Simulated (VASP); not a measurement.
# GdZn (Pm-3m) in VASP: single point with PBEsol+U

Aim: the single point of GdZn with PBEsol+U.

Program: VASP 6.6.1. These are calculated values, not measurements. Logs are shortened: lines on timing, memory, paths and dates and some standing lists are left out, and cuts for length are marked.

### 1 The cell of the first run

Symmetry: Pm-3m, No. 221, cubic system. The conventional cell has a = 3.545 Å, b = 3.545 Å, c = 3.545 Å, α = 90.00°, β = 90.00°, γ = 90.00°. Gd (site symmetry m-3m) has 8 Zn at 3.07 Å and 6 Gd at 3.54 Å within 4.0 Å. Zn (site symmetry m-3m) has 8 Gd at 3.07 Å and 6 Zn at 3.54 Å within 4.0 Å.

### 2 Single point, PBEsol+U, collinear spin, antiferromagnetic start

INCAR

```
  PREC = Accurate
  ENCUT = 600
  EDIFF = 1E-6
  ISMEAR = -1
  SIGMA = 0.05
  LREAL = F
  LASPH = T
  NELM = 200
  ALGO = Normal
  ISIF = 2
  LWAVE = F
  LCHARG = F
  ISPIN = 2
  MAGMOM = 7.85 -7.85 0 0
  LORBIT = 11
  LMAXMIX = 6
  LDAU = T
  LDAUTYPE = 2
  LDAUL = 3 -1
  LDAUU = 6 0
  LDAUJ = 0 0
  LDAUPRINT = 1
  GGA = PS
  NBANDS = 42
  GGA_COMPAT = F
```

KPOINTS

```
regular mesh
0
Gamma
  10 10 10
```

POSCAR

```
GdZn
1.0
    0.0000000000      3.5449047732      3.5449047732
    3.5449047732      0.0000000000      3.5449047732
    3.5449047732      3.5449047732      0.0000000000
Gd Zn
2 2
Direct
    0.0000000000      0.0000000000      0.0000000000
    0.5000000000      0.5000000000      0.5000000000
    0.2500000000      0.2500000000      0.2500000000
    0.7500000000      0.7500000000      0.7500000000
```

Potentials or basis: VASP PAW PBE potentials, release 64 (Gd, Zn).

Run with:

```sh
$ cat potpaw_PBE.64/Gd/POTCAR potpaw_PBE.64/Zn/POTCAR > POTCAR
$ mpirun -np 1 vasp_std > vasp.out
```

OUTCAR:

```text
PREC = Accurate
   ENCUT = 600
   EDIFF = 1E-6
   ISMEAR = -1
   LREAL = F
   LASPH = T
   NELM = 200
   ISIF = 2
   ISPIN = 2
   LORBIT = 11
   GGA = PS

 ion  position               nearest neighbor table
   1  0.000  0.000  0.000-   3 3.07   4 3.07   4 3.07   4 3.07   4 3.07   3 3.07   3 3.07   3 3.07
                             2 3.54   2 3.54   2 3.54   2 3.54   2 3.54   2 3.54
   2  0.500  0.500  0.500-   3 3.07   4 3.07   3 3.07   3 3.07   3 3.07   4 3.07   4 3.07   4 3.07
                             1 3.54   1 3.54   1 3.54   1 3.54   1 3.54   1 3.54
   3  0.250  0.250  0.250-   1 3.07   2 3.07   1 3.07   1 3.07   1 3.07   2 3.07   2 3.07   2 3.07

   4  0.750  0.750  0.750-   1 3.07   2 3.07   2 3.07   2 3.07   2 3.07   1 3.07   1 3.07   1 3.07

  LATTYP: Found a face centered cubic cell.
 ALAT       =     7.0898095464

  Lattice vectors:

 A1 = (   0.0000000000,   3.5449047732,   3.5449047732)
 A2 = (   3.5449047732,   0.0000000000,   3.5449047732)
 A3 = (   3.5449047732,   3.5449047732,   0.0000000000)

Analysis of symmetry for initial positions (statically):
=====================================================================
 Subroutine PRICEL returns following result:

  LATTYP: Found a simple cubic cell.
 ALAT       =     3.5449047732
[... 12 lines left out ...]
 Subroutine GETGRP returns: Found 48 space group operations
 (whereof 48 operations were pure point group operations)
 out of a pool of 48 trial point group operations.

The static configuration has the point symmetry O_h .

Analysis of symmetry for dynamics (positions and initial velocities):
=====================================================================
 Subroutine PRICEL returns following result:

  LATTYP: Found a simple cubic cell.
 ALAT       =     3.5449047732
[... 12 lines left out ...]
 Subroutine GETGRP returns: Found 48 space group operations
 (whereof 48 operations were pure point group operations)
 out of a pool of 48 trial point group operations.

The dynamic configuration has the point symmetry O_h .

Analysis of structural, dynamic, and magnetic symmetry:
=====================================================================
 Subroutine PRICEL returns following result:

  LATTYP: Found a simple cubic cell.
 ALAT       =     3.5449047732
[... 12 lines left out ...]
 Subroutine GETGRP returns: Found 48 space group operations
 (whereof 48 operations were pure point group operations)
 out of a pool of 48 trial point group operations.

The overall configuration has the point symmetry O_h .

 Subroutine INISYM returns: Found 48 space group operations
 (whereof 48 operations are pure point group operations),
 and found     2 'primitive' translations

----------------------------------------------------------------------------------------

                                     Primitive cell

  volume of cell :      44.5465

  direct lattice vectors                    reciprocal lattice vectors
    -3.544904773  0.000000000  0.000000000    -0.282095025  0.000000000  0.000000000
     0.000000000  0.000000000  3.544904773     0.000000000  0.000000000  0.282095025
     0.000000000  3.544904773  0.000000000     0.000000000  0.282095025  0.000000000

  length of vectors
     3.544904773  3.544904773  3.544904773     0.282095025  0.282095025  0.282095025

  position of ions in fractional coordinates (direct lattice)
     0.000000000  0.000000000  0.000000000
[... 154 lines left out ...]
  o =  0.9891  v =  0.0000  1.0000 -0.0000 -0.0000 -0.0000  0.0000 -0.0000  0.0000  0.0000  0.0000  0.0000  0.0000  0.0000  0.0000      0.0000  0.0000  0.0000  0.0000  0.0000  0.0000  0.0000  0.0000  0.0000  0.0000  0.0000  0.0000  0.0000  0.0000
  o =  0.9894  v =  0.0000  0.0000  0.0000  0.9994 -0.0215  0.0000  0.0277  0.0000  0.0000  0.0000  0.0000  0.0000  0.0000  0.0000      0.0000  0.0000  0.0000  0.0000  0.0000  0.0000  0.0000  0.0000  0.0000  0.0000  0.0000  0.0000  0.0000  0.0000
  o =  0.9894  v = -0.7906 -0.0000 -0.6124  0.0000  0.0000  0.0000 -0.0000  0.0000  0.0000  0.0000  0.0000  0.0000  0.0000  0.0000      0.0000  0.0000  0.0000  0.0000  0.0000  0.0000  0.0000  0.0000  0.0000  0.0000  0.0000  0.0000  0.0000  0.0000
  o =  0.9894  v =  0.0000  0.0000 -0.0000 -0.0351 -0.6120  0.0000  0.7901  0.0000  0.0000  0.0000  0.0000  0.0000  0.0000  0.0000      0.0000  0.0000  0.0000  0.0000  0.0000  0.0000  0.0000  0.0000  0.0000  0.0000  0.0000  0.0000  0.0000  0.0000
  o =  0.9903  v =  0.0000 -0.0000  0.0000 -0.0000  0.0042  1.0000  0.0032  0.0000  0.0000  0.0000  0.0000  0.0000  0.0000  0.0000      0.0000  0.0000  0.0000  0.0000  0.0000  0.0000  0.0000  0.0000  0.0000  0.0000  0.0000  0.0000  0.0000  0.0000
  o =  0.9903  v =  0.6124 -0.0000 -0.7906  0.0000  0.0000  0.0000 -0.0000  0.0000  0.0000  0.0000  0.0000  0.0000  0.0000  0.0000      0.0000  0.0000  0.0000  0.0000  0.0000  0.0000  0.0000  0.0000  0.0000  0.0000  0.0000  0.0000  0.0000  0.0000
  o =  0.9903  v =  0.0000  0.0000 -0.0000 -0.0000  0.7906 -0.0053  0.6124  0.0000  0.0000  0.0000  0.0000  0.0000  0.0000  0.0000      0.0000  0.0000  0.0000  0.0000  0.0000  0.0000  0.0000  0.0000  0.0000  0.0000  0.0000  0.0000  0.0000  0.0000

atom =   2  type =  1  l = 3

 onsite density matrix

spin component  1

  0.0020 -0.0000 -0.0012 -0.0000 -0.0000  0.0000 -0.0000
 -0.0000  0.0017 -0.0000  0.0000 -0.0000 -0.0000 -0.0000
 -0.0012 -0.0000  0.0026  0.0000  0.0000  0.0000 -0.0000
 -0.0000  0.0000  0.0000  0.0010  0.0000  0.0000 -0.0000
 -0.0000 -0.0000  0.0000  0.0000  0.0026 -0.0000  0.0012
  0.0000 -0.0000  0.0000  0.0000 -0.0000  0.0036 -0.0000
 -0.0000 -0.0000 -0.0000 -0.0000  0.0012 -0.0000  0.0020

spin component  2

  0.9897 -0.0000 -0.0005 -0.0000 -0.0000  0.0000 -0.0000
 -0.0000  0.9891 -0.0000  0.0000 -0.0000 -0.0000 -0.0000
 -0.0005 -0.0000  0.9900  0.0000  0.0000  0.0000  0.0000
 -0.0000  0.0000  0.0000  0.9894  0.0000 -0.0000 -0.0000
 -0.0000 -0.0000  0.0000  0.0000  0.9900 -0.0000  0.0005
  0.0000 -0.0000  0.0000 -0.0000 -0.0000  0.9903  0.0000
 -0.0000 -0.0000  0.0000 -0.0000  0.0005  0.0000  0.9897

 occupancies and eigenvectors

  o =  0.0010  v =  0.0023  0.0000  0.0018 -0.0000 -0.6124 -0.0000  0.7906  0.0000  0.0000  0.0000  0.0000  0.0000  0.0000  0.0000      0.0000  0.0000  0.0000  0.0000  0.0000  0.0000  0.0000  0.0000  0.0000  0.0000  0.0000  0.0000  0.0000  0.0000
  o =  0.0010  v =  0.7906  0.0000  0.6124 -0.0000  0.0018 -0.0000 -0.0023  0.0000  0.0000  0.0000  0.0000  0.0000  0.0000  0.0000      0.0000  0.0000  0.0000  0.0000  0.0000  0.0000  0.0000  0.0000  0.0000  0.0000  0.0000  0.0000  0.0000  0.0000
  o =  0.0010  v = -0.0000  0.0000 -0.0000 -1.0000  0.0000  0.0000 -0.0000  0.0000  0.0000  0.0000  0.0000  0.0000  0.0000  0.0000      0.0000  0.0000  0.0000  0.0000  0.0000  0.0000  0.0000  0.0000  0.0000  0.0000  0.0000  0.0000  0.0000  0.0000
  o =  0.0017  v =  0.0000 -1.0000  0.0000 -0.0000 -0.0000  0.0000  0.0000  0.0000  0.0000  0.0000  0.0000  0.0000  0.0000  0.0000      0.0000  0.0000  0.0000  0.0000  0.0000  0.0000  0.0000  0.0000  0.0000  0.0000  0.0000  0.0000  0.0000  0.0000
  o =  0.0036  v =  0.0000  0.0000 -0.0000  0.0000  0.0000  1.0000  0.0000  0.0000  0.0000  0.0000  0.0000  0.0000  0.0000  0.0000      0.0000  0.0000  0.0000  0.0000  0.0000  0.0000  0.0000  0.0000  0.0000  0.0000  0.0000  0.0000  0.0000  0.0000
  o =  0.0036  v = -0.0000  0.0000  0.0001 -0.0000 -0.7906  0.0000 -0.6124  0.0000  0.0000  0.0000  0.0000  0.0000  0.0000  0.0000      0.0000  0.0000  0.0000  0.0000  0.0000  0.0000  0.0000  0.0000  0.0000  0.0000  0.0000  0.0000  0.0000  0.0000
  o =  0.0036  v = -0.6124 -0.0000  0.7906  0.0000  0.0001  0.0000  0.0000  0.0000  0.0000  0.0000  0.0000  0.0000  0.0000  0.0000      0.0000  0.0000  0.0000  0.0000  0.0000  0.0000  0.0000  0.0000  0.0000  0.0000  0.0000  0.0000  0.0000  0.0000
  o =  0.9891  v =  0.0000  0.0000  0.0000  0.0000  0.0000  0.0000  0.0000  0.0000  1.0000  0.0000 -0.0000  0.0000  0.0000  0.0000      0.0000  0.0000  0.0000  0.0000  0.0000  0.0000  0.0000  0.0000  0.0000  0.0000  0.0000  0.0000  0.0000  0.0000
  o =  0.9894  v =  0.0000  0.0000  0.0000  0.0000  0.0000  0.0000  0.0000  0.0000  0.0000  0.0000  0.9996 -0.0164  0.0000  0.0212      0.0000  0.0000  0.0000  0.0000  0.0000  0.0000  0.0000  0.0000  0.0000  0.0000  0.0000  0.0000  0.0000  0.0000
  o =  0.9894  v =  0.0000  0.0000  0.0000  0.0000  0.0000  0.0000  0.0000  0.7906 -0.0000  0.6124 -0.0000 -0.0000 -0.0000  0.0000      0.0000  0.0000  0.0000  0.0000  0.0000  0.0000  0.0000  0.0000  0.0000  0.0000  0.0000  0.0000  0.0000  0.0000
  o =  0.9894  v =  0.0000  0.0000  0.0000  0.0000  0.0000  0.0000  0.0000 -0.0000 -0.0000 -0.0000 -0.0268 -0.6122 -0.0000  0.7903      0.0000  0.0000  0.0000  0.0000  0.0000  0.0000  0.0000  0.0000  0.0000  0.0000  0.0000  0.0000  0.0000  0.0000
  o =  0.9903  v =  0.0000  0.0000  0.0000  0.0000  0.0000  0.0000  0.0000  0.6124  0.0000 -0.7906 -0.0000 -0.0000  0.0000 -0.0000      0.0000  0.0000  0.0000  0.0000  0.0000  0.0000  0.0000  0.0000  0.0000  0.0000  0.0000  0.0000  0.0000  0.0000
  o =  0.9903  v =  0.0000  0.0000  0.0000  0.0000  0.0000  0.0000  0.0000 -0.0000  0.0000  0.0000 -0.0000 -0.7903  0.0238 -0.6122      0.0000  0.0000  0.0000  0.0000  0.0000  0.0000  0.0000  0.0000  0.0000  0.0000  0.0000  0.0000  0.0000  0.0000
  o =  0.9903  v =  0.0000  0.0000  0.0000  0.0000  0.0000  0.0000  0.0000 -0.0000  0.0000 -0.0000  0.0000 -0.0188 -0.9997 -0.0146      0.0000  0.0000  0.0000  0.0000  0.0000  0.0000  0.0000  0.0000  0.0000  0.0000  0.0000  0.0000  0.0000  0.0000

 number of electron      59.9999999 magnetization      -0.0000000

 Free energy of the ion-electron system (eV)
  ---------------------------------------------------
  ext. energy  EPLUGINS =         0.00000000
  ---------------------------------------------------
  free energy    TOTEN  =       -27.80792417 eV

  energy without entropy =      -27.76910663  energy(sigma->0) =      -27.78851540

 E-fermi :   3.1850     XC(G=0): -11.0392

 val. band max:        3.1780516544   @ k =   0.3000   0.1000   0.0000
 cond. band min:       3.1867271842   @ k =  -0.3000   0.1000   0.0000
 fundamental gap:      0.0086755298
 Fermi energy:         3.1849884186

 spin component 1

 k-point     1 :       0.0000    0.0000    0.0000
  band No.  band energies     occupation
      1     -42.0936      1.00000
      2     -38.8973      1.00000
      3     -19.4824      1.00000
      4     -19.4824      1.00000
      5     -19.4824      1.00000
      6     -17.1920      1.00000
[... 2153 lines left out ...]
     41       6.5782      0.00000
     42       6.9894      0.00000

 [... further k-points ...]
[... 5 lines left out ...]
  --------------------------------------------------------------------------------------
  -------------------------------------------------------------------------------------
  Total        0.2099017      0.2099017      0.2099017      0.0000000      0.0000000     -0.0000000
  in kB        3.7747028      3.7747028      3.7747028      0.0000000      0.0000000     -0.0000000
  external PRESSURE =       3.7747028 kB  Pullay stress =       0.0000000 kB

 VOLUME and BASIS-vectors are now :
 -----------------------------------------------------------------------------
  energy-cutoff  :      600.00
  volume of cell :       89.09
      direct lattice vectors                 reciprocal lattice vectors
     0.000000000  3.544904773  3.544904773    -0.141047512  0.141047512  0.141047512
     3.544904773  0.000000000  3.544904773     0.141047512 -0.141047512  0.141047512
     3.544904773  3.544904773  0.000000000     0.141047512  0.141047512 -0.141047512

 POSITION                                       TOTAL-FORCE (eV/Angst)
 -----------------------------------------------------------------------------------
      0.00000      0.00000      0.00000        -0.000000     -0.000000      0.000000
      3.54490      3.54490      3.54490         0.000000     -0.000000      0.000000
      1.77245      1.77245      1.77245         0.000000     -0.000000     -0.000000
      5.31736      5.31736      5.31736        -0.000000      0.000000     -0.000000
 -----------------------------------------------------------------------------------
    total drift:                               -0.000000      0.000000      0.000000

  FREE ENERGIE OF THE ION-ELECTRON SYSTEM (eV)
  ---------------------------------------------------
  free  energy   TOTEN  =       -27.8079241725 eV

  energy  without entropy=      -27.7691066260  energy(sigma->0) =      -27.78851540

 total charge

# of ion       s       p       d       f       tot
--------------------------------------------------
    1        2.055   5.575   0.614   6.938  15.183
    2        2.055   5.575   0.614   6.938  15.183
    3        0.692   0.424   9.690   0.000  10.806
    4        0.692   0.424   9.690   0.000  10.806
--------------------------------------------------
tot          5.495  11.998  20.609  13.876  51.977

 magnetization (x)

# of ion       s       p       d       f       tot
--------------------------------------------------
    1        0.006  -0.077   0.125   6.908   6.962
    2       -0.006   0.077  -0.125  -6.908  -6.962
    3        0.000   0.000   0.000   0.000   0.000
    4        0.000   0.000   0.000   0.000   0.000
--------------------------------------------------
tot          0.000   0.000   0.000   0.000   0.000
```

Wall time 23 min (1 thread of Intel Xeon 8259CL, shared host); peak memory 0.52 GiB.

What came out:

| Quantity | Value |
| --- | --- |
| Free energy | -27.8079 eV |
| Pressure | 0.4 GPa |
| Band gap on the k mesh | zero (filled and empty bands overlap) |
| Net moment | 0.00 μB per cell |
| Site moments | Gd +6.96, -6.96; Zn +0.00 μB |
| Valence electrons inside the program's atomic spheres | Gd 15.18; Zn 10.81 |

Levels at points of the mesh, in eV from the Fermi level:
Spin up:
| k point | band 27 | band 28 | band 29 | band 30 | band 31 | band 32 | band 33 | band 34 |
| --- | --- | --- | --- | --- | --- | --- | --- | --- |
| (0.00, 0.00, 0.00) | -2.18 | -2.18 | -2.18 | -0.66 | -0.24 | -0.24 | 3.07 | 3.07 |
| (0.50, 0.00, 0.00) | -4.77 | -0.41 | -0.41 | -0.11 | -0.11 | 0.62 | 1.21 | 1.78 |
| (0.50, 0.50, 0.00) | -3.88 | -3.52 | 0.09 | 0.17 | 0.17 | 0.25 | 1.32 | 1.32 |
Spin down:
```csv
k point,band 26,band 27,band 28,band 29,band 30,band 31,band 32,band 33,band 34,band 35
"(0.00, 0.00, 0.00)",-6.84,-2.18,-2.18,-2.18,-0.66,-0.24,-0.24,3.07,3.07,3.07
"(0.50, 0.00, 0.00)",-4.79,-4.77,-0.41,-0.41,-0.11,-0.11,0.62,1.21,1.78,1.78
"(0.50, 0.50, 0.00)",-4.24,-3.88,-3.52,0.09,0.17,0.17,0.25,1.32,1.32,3.11
```

Eigenvalues of the final occupation matrices:
```csv
site,spin,trace,eigenvalues
site 1 f,1,6.93,0.99 0.99 0.99 0.99 0.99 0.99 0.99
site 1 f,2,0.02,0.00 0.00 0.00 0.00 0.00 0.00 0.00
site 2 f,1,0.02,0.00 0.00 0.00 0.00 0.00 0.00 0.00
site 2 f,2,6.93,0.99 0.99 0.99 0.99 0.99 0.99 0.99
```

Caveat: the antiferromagnetic order is the one typed at the start, and another may lie lower; the PAW data sets were made with another functional, which shifts forces and pressure a little; spin-orbit coupling is left out, which moves the levels of the heavy elements. The state reached can hang on the start; a lower one may exist.
